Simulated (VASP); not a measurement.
# Lattice of LuFe2Si2 across functionals and dispersion corrections

Wanted: equilibrium cells of LuFe2Si2 at many levels, with their cost. The levels: LDA, PBEsol, r2SCAN, r2SCAN + rVV10, AM05, r2SCAN + D4, PBEsol + D3(BJ) and optB88-vdW. The start is a computed cell from the Materials Project.

Main program and level: VASP 6.6.1; LDA, spin-polarised from a ferromagnetic start, 4f electrons in the core; plane waves and PAW (Lu_3, Fe, Si), in the first sound run; inputs show where later runs differ.

## 1. Set-up

Symmetry: I4/mmm, No. 139, tetragonal system. The conventional cell has a = 3.841 Å, b = 3.841 Å, c = 9.727 Å, α = 90.00°, β = 90.00°, γ = 90.00°. Nearest to Lu lie 8 Si at 2.98 Å and 8 Fe at 3.10 Å. Nearest to Fe lie 4 Si at 2.27 Å and 4 Fe at 2.72 Å and 4 Lu at 3.10 Å. Nearest to Si lie 4 Fe at 2.27 Å and 1 Si at 2.45 Å and 4 Lu at 2.98 Å. Farther neighbours are not listed.

As a file:

```xyz
5
Lattice="-3.8410 0.0000 0.0000 0.0000 3.8410 0.0000 1.9205 -1.9205 -4.8637" Properties=species:S:1:pos:R:3 pbc="T T T"
Lu    0.0000    0.0000    0.0000
Fe   -1.9205    0.0000   -2.4319
Fe    0.0000    1.9205   -2.4319
Si   -1.9205    1.9205   -1.2272
Si    0.0000    0.0000   -3.6365
```

## 2. Magnetic order: ferromagnetic

The properties of a magnet depend on its order, so a few collinear patterns are compared first on the cell as listed, beginning with all moments parallel. LDA, the lowest rung, knows the local density alone.

INCAR reads:

```
SYSTEM = LuFe2Si2
PREC = Accurate
ENCUT = 400
EDIFF = 1E-06
NELM = 100
ISMEAR = -1
SIGMA = 0.05
LREAL = .FALSE.
ALGO = Normal
GGA = CA
NBANDS = 29
ISPIN = 2
MAGMOM = 0 3 3 0 0
LASPH = .TRUE.
LMAXMIX = 4
LORBIT = 11
LWAVE = .FALSE.
LCHARG = .FALSE.
KPAR = 8
ISIF = 2
```

POSCAR reads:

```
LuFe2Si2
1.0
   -3.8410256262      0.0000000000      0.0000000000
    0.0000000000      3.8410256262      0.0000000000
    1.9205128131     -1.9205128131     -4.8637477029
Lu Fe Si
1 2 2
Direct
    0.0000000000      0.0000000000      0.0000000000
    0.7500000000      0.2500000000      0.5000000000
    0.2500000000      0.7500000000      0.5000000000
    0.6261590300      0.6261590300      0.2523180600
    0.3738409700      0.3738409700      0.7476819400
```

KPOINTS reads:

```
Automatic mesh
0
Gamma
6 6 6
0 0 0
```

PAW data sets: Lu_3, Fe and Si (PBE family, release 64).

On the command line:

```sh
> mpirun -np 8 vasp_std
```

The log of the run:

```text
[banner, memory and clock lines left out]
running    8 mpi-ranks, on    1 nodes
 distrk:  each k-point on    1 cores,    8 groups
 distr:  one band on    1 cores,    1 groups

 POSCAR found type information on POSCAR LuFeSi
 POSCAR found :  3 types and       5 ions
|                                                                             |
|           W    W    AA    RRRRR   N    N  II  N    N   GGGG   !!!           |
|           W    W   A  A   R    R  NN   N  II  NN   N  G    G  !!!           |
|           W    W  A    A  R    R  N N  N  II  N N  N  G       !!!           |
|           W WW W  AAAAAA  RRRRR   N  N N  II  N  N N  G  GGG   !            |
|           WW  WW  A    A  R   R   N   NN  II  N   NN  G    G                |
|           W    W  A    A  R    R  N    N  II  N    N   GGGG   !!!           |
|                                                                             |
|     For optimal performance we recommend to set                             |
|       NCORE = 2 up to number-of-cores-per-socket                            |
|     NCORE specifies how many cores store one orbital (NPAR=cpu/NCORE).      |
|     This setting can greatly improve the performance of VASP for DFT.       |
|     The default, NCORE=1 might be grossly inefficient on modern             |
|     multi-core architectures or massively parallel machines. Do your        |
|     Unfortunately you need to use the default for GW and RPA                |
|     calculations (for HF NCORE is supported but not extensively tested      |
|     yet).                                                                   |
|                                                                             |

|                                                                             |
|               ----> ADVICE to this user running VASP <----                  |
|                                                                             |
|     You enforced a specific xc type in the INCAR file but a different       |
|     [... a line on the potential file left out ...]
|     I HOPE YOU KNOW WHAT YOU ARE DOING!                                     |
|                                                                             |

 LDA part: xc-table for (Slater(with rela. corr.)+CA(PZ))
 , standard interpolation
 POSCAR, INCAR and KPOINTS ok, starting setup
 FFT: planning ... GRIDC
 FFT: planning ... GRID_SOFT
 FFT: planning ... GRID
 WAVECAR not read
 entering main loop
       N       E                     dE             d eps       ncg     rms          rms(c)
DAV:   1     0.153353453158E+03    0.15335E+03   -0.11554E+04  5230   0.105E+03
DAV:   2    -0.343576220009E+02   -0.18771E+03   -0.17385E+03  5445   0.398E+02
DAV:   3    -0.433559407422E+02   -0.89983E+01   -0.86940E+01  5531   0.809E+01
DAV:   4    -0.436003630908E+02   -0.24442E+00   -0.24295E+00  5543   0.975E+00
DAV:   5    -0.436066692480E+02   -0.63062E-02   -0.62794E-02  4848   0.158E+00    0.367E+01
DAV:   6    -0.585447744104E+02   -0.14938E+02   -0.84323E+01  5550   0.122E+02    0.435E+01
DAV:   7    -0.393707549973E+02    0.19174E+02   -0.47902E+01  5646   0.101E+02    0.137E+01
DAV:   8    -0.395496112757E+02   -0.17886E+00   -0.38137E+00  5664   0.996E+00    0.101E+01
DAV:   9    -0.393869452159E+02    0.16267E+00   -0.44073E-01  6000   0.803E+00    0.399E+00
DAV:  10    -0.393847220113E+02    0.22232E-02   -0.66500E-02  5495   0.154E+00    0.172E+00
DAV:  11    -0.393800539041E+02    0.46681E-02   -0.78442E-03  6074   0.102E+00    0.501E-01
DAV:  12    -0.393800455207E+02    0.83833E-05   -0.23676E-03  5607   0.633E-01    0.320E-01
DAV:  13    -0.393799847934E+02    0.60727E-04   -0.19607E-04  5961   0.143E-01    0.196E-01
DAV:  14    -0.393799953452E+02   -0.10552E-04   -0.85674E-05  6170   0.105E-01    0.818E-02
DAV:  15    -0.393800072395E+02   -0.11894E-04   -0.14931E-05  6136   0.362E-02    0.584E-02
DAV:  16    -0.393800210461E+02   -0.13807E-04   -0.15786E-05  6071   0.524E-02    0.296E-02
DAV:  17    -0.393800281215E+02   -0.70753E-05   -0.14235E-05  6428   0.445E-02    0.135E-02
DAV:  18    -0.393800286896E+02   -0.56815E-06   -0.13476E-06  2560   0.130E-02
   1 F= -.39380029E+02 E0= -.39359817E+02  d E =-.404237E-01  mag=     0.8486
```

Run time: 9.8 s. Hardware: 8 MPI ranks of Intel Xeon 6975P-C (Granite Rapids), shared host; peak memory 1.7 GiB; 73 s of CPU time.

The logs omit lines about the potential files and the build; timing stands in the text.

OUTCAR, selected parts (step 2):

```text
ion  position               nearest neighbor table
   1  0.000  0.000  0.000-   4 2.98   5 2.98   4 2.98   5 2.98   5 2.98   4 2.98   5 2.98   4 2.98
                             2 3.10   2 3.10   3 3.10   2 3.10   2 3.10   3 3.10   3 3.10   3 3.10
   2  0.750  0.250  0.500-   4 2.27   5 2.27   5 2.27   4 2.27   3 2.72   3 2.72   3 2.72   3 2.72
                             1 3.10   1 3.10   1 3.10   1 3.10
   3  0.250  0.750  0.500-   4 2.27   5 2.27   5 2.27   4 2.27   2 2.72   2 2.72   2 2.72   2 2.72
                             1 3.10   1 3.10   1 3.10   1 3.10
   4  0.626  0.626  0.252-   2 2.27   3 2.27   3 2.27   2 2.27   5 2.45   1 2.98   1 2.98   1 2.98
                             1 2.98
   5  0.374  0.374  0.748-   2 2.27   3 2.27   3 2.27   2 2.27   4 2.45   1 2.98   1 2.98   1 2.98
                             1 2.98

  LATTYP: Found a body centered tetragonal cell.
 ALAT       =     3.8410256262
 C/A-ratio  =     2.5325255160

 Subroutine GETGRP returns: Found 16 space group operations
 (whereof 16 operations were pure point group operations)

The static configuration has the point symmetry D_4h.

 Found     30 irreducible k-points:

   k-points           NKPTS =     30   k-points in BZ     NKDIM =     30   number of bands    NBANDS=     29

   dimension x,y,z NGX =    28 NGY =   28 NGZ =   36
   dimension x,y,z NGXF=    56 NGYF=   56 NGZF=   72

   ENCUT  =  400.0 eV  29.40 Ry    5.42 a.u.   6.26  6.26  9.08*2*pi/ulx,y,z

   NELECT =      33.0000    total number of electrons

 k-points in reciprocal lattice and weights: Automatic mesh
   0.00000000  0.00000000  0.00000000       0.005
   0.16666667  0.00000000 -0.00000000       0.037
   0.33333333  0.00000000  0.00000000       0.037
   0.50000000  0.00000000  0.00000000       0.019
   0.16666667  0.16666667 -0.00000000       0.037
   0.33333333  0.16666667  0.00000000       0.074
   0.50000000  0.16666667  0.00000000       0.074
  -0.33333333  0.16666667 -0.00000000       0.074
  -0.16666667  0.16666667  0.00000000       0.019
[...]
0.16666667  0.16666667  0.33333333       0.019
   0.00000000  0.00000000  0.50000000       0.005

 average (electrostatic) potential at core
       1 -27.9829       2 -41.7695       3 -41.7695       4 -81.5153       5 -81.5153

 E-fermi :   6.3879

 spin component 1
 k-point     1 :       0.0000    0.0000    0.0000
  band No.  band energies     occupation
    ...
     13       5.6415      1.00000
     14       5.6541      1.00000
     15       5.9755      0.99974
     16       6.1825      0.98381
     17       6.1825      0.98381
     18       6.4334      0.28674
     19       7.1390      0.00000
     20       9.1306      0.00000
     21       9.1306      0.00000
     22       9.9533      0.00000
    ...

 k-point     2 :       0.1667    0.0000   -0.0000
  band No.  band energies     occupation
    ...
     13       5.5089      1.00000
     14       5.7320      1.00000
     15       5.9646      0.99979
     16       6.0004      0.99957
     17       6.1778      0.98525
     18       6.4286      0.30705
     19       7.4209      0.00000
     20       8.1831      0.00000
     21       8.8733      0.00000
     22      11.3378      0.00000
    ...

 k-point     3 :       0.3333    0.0000    0.0000
  band No.  band energies     occupation
    ...
     13       5.3481      1.00000
     14       5.5187      1.00000
     15       5.6612      1.00000
     16       5.7237      1.00000
     17       5.9098      0.99993
     18       7.1195      0.00000
     19       7.1477      0.00000
     20       8.6463      0.00000
     21       9.5368      0.00000
     22      10.4120      0.00000
    ...

 k-point     4 :       0.5000    0.0000    0.0000
  band No.  band energies     occupation
    ...
     13       5.0993      1.00000
     14       5.2952      1.00000
     15       5.3027      1.00000
     16       5.5958      1.00000
     17       5.8013      0.99999
     18       6.9165      0.00003
     19       8.5099      0.00000
     20       8.6266      0.00000
     21       9.8326      0.00000
     22      10.2866      0.00000
    ...

 k-point     5 :       0.1667    0.1667   -0.0000
  band No.  band energies     occupation
    ...
     13       5.3696      1.00000
     14       5.4223      1.00000
     15       5.9360      0.99988
     16       6.0517      0.99880
     17       6.3772      0.55323
     18       6.6224      0.00910
     19       7.4761      0.00000
     20       7.7069      0.00000
     21      10.0833      0.00000
     22      10.6806      0.00000
    ...

 k-point     6 :       0.3333    0.1667    0.0000
  band No.  band energies     occupation
    ...
     13       5.0310      1.00000
     14       5.2818      1.00000
     15       5.7231      1.00000
     16       5.8238      0.99999
     17       6.1896      0.98139
     18       6.8566      0.00008
     19       7.7474      0.00000
     20       8.1619      0.00000
     21      10.1589      0.00000
     22      10.3309      0.00000
    ...

  Total       -3.0838204     -3.0838204     -4.5276769      0.0000000     -0.0000000     -0.0000000
  in kB      -68.8547990    -68.8547990   -101.0928790      0.0000000     -0.0000000     -0.0000000
  external PRESSURE =     -79.6008257 kB  Pullay stress =       0.0000000 kB

  energy-cutoff  :      400.00
  volume of cell :       71.76
      direct lattice vectors                 reciprocal lattice vectors
    -3.841025626  0.000000000  0.000000000    -0.260347131  0.000000000 -0.102801385
     0.000000000  3.841025626  0.000000000     0.000000000  0.260347131 -0.102801385
     1.920512813 -1.920512813 -4.863747703     0.000000000  0.000000000 -0.205602770

 POSITION                                       TOTAL-FORCE (eV/Angst)
 -----------------------------------------------------------------------------------
      0.00000      0.00000      0.00000         0.000000     -0.000000      0.000000
     -1.92051      0.00000     -2.43187         0.000000     -0.000000      0.000000
      0.00000      1.92051     -2.43187        -0.000000      0.000000      0.000000
     -1.92051      1.92051     -1.22721        -0.000000      0.000000     -0.578902
     -0.00000      0.00000     -3.63654         0.000000     -0.000000      0.578902
 -----------------------------------------------------------------------------------
    total drift:                               -0.000000      0.000000     -0.000000

  FREE ENERGIE OF THE ION-ELECTRON SYSTEM (eV)
  ---------------------------------------------------
  free  energy   TOTEN  =       -39.3800286896 eV

  energy  without entropy=      -39.3396049873  energy(sigma->0) =      -39.35981684

 total charge
# of ion       s       p       d       tot
------------------------------------------
    1        0.366   6.614   1.092   8.073
    2        0.461   0.581   6.510   7.553
    3        0.461   0.581   6.510   7.553
    4        0.761   0.966   0.000   1.727
    5        0.761   0.966   0.000   1.727
--------------------------------------------------
tot          2.811   9.709  14.113  26.632

 magnetization (x)
# of ion       s       p       d       tot
------------------------------------------
    1       -0.002   0.002  -0.003  -0.003
    2        0.002   0.005   0.425   0.432
    3        0.002   0.005   0.425   0.432
    4       -0.002  -0.013   0.000  -0.015
    5       -0.002  -0.013   0.000  -0.015
--------------------------------------------------
tot         -0.003  -0.013   0.848   0.831

[... 6 further parts left out ...]
```

The data set Lu_3 holds the 4f electrons frozen in the core, so no f bands or f moments appear. The k-mesh is coarse for a metal. The PAW data sets were made with PBE, a small mismatch for LDA. At this level the cell is under a tension of 8.0 GPa, so at these settings it is away from equilibrium.

This step gave:

```
SCF cycles                                        : 18
electrons                                         : 33
bands                                             : 29
irreducible k-points                              : 30
symmetry operations                               : 16
free energy (TOTEN)                               : -39.38 eV
energy at zero smearing                           : -39.36 eV
Fermi energy                                      : 6.388 eV
pressure                                          : -7.960 GPa
moment of the cell, from the last line of the log : 0.8486 μB
metallic                                          : yes
```

Spin moment in the PAW sphere by atom:

```tsv
atom	spin moment in the PAW sphere (μB)
Lu1	-0.003
Fe2	0.432
Fe3	0.432
Si4	-0.015
Si5	-0.015
```

Force by atom:

```tsv
atom	x (eV/Å)	y (eV/Å)	z (eV/Å)	size
Lu1	0.000	0.000	0.000	0.000
Fe2	0.000	0.000	0.000	0.000
Fe3	0.000	0.000	0.000	0.000
Si4	0.000	0.000	-0.579	0.579
Si5	0.000	0.000	0.579	0.579
```

The run ends ferromagnetic with a largest moment of 0.43 μB, and the mesh shows no gap.

[end of part 1 of 7]

[Lines on the potential files, build, host, timing and source positions are cut from VASP's logs without a mark.]

[Logs are printed without paths, hosts, clocks, repeated set-up lines and the standing remarks that a program may print on its own settings, such as how far it seeks lower states.]

[Hosts, paths, dates, database ids (printed as entryN), source tags and the programs' standing remarks are cut or masked in the printed files.]

[A measured line is paired with the nearest computed mode of its activity, which favours agreement.]

[In band tables of VASP the shares of atoms and orbitals are scaled to a sum of 1 inside the atoms' spheres.]
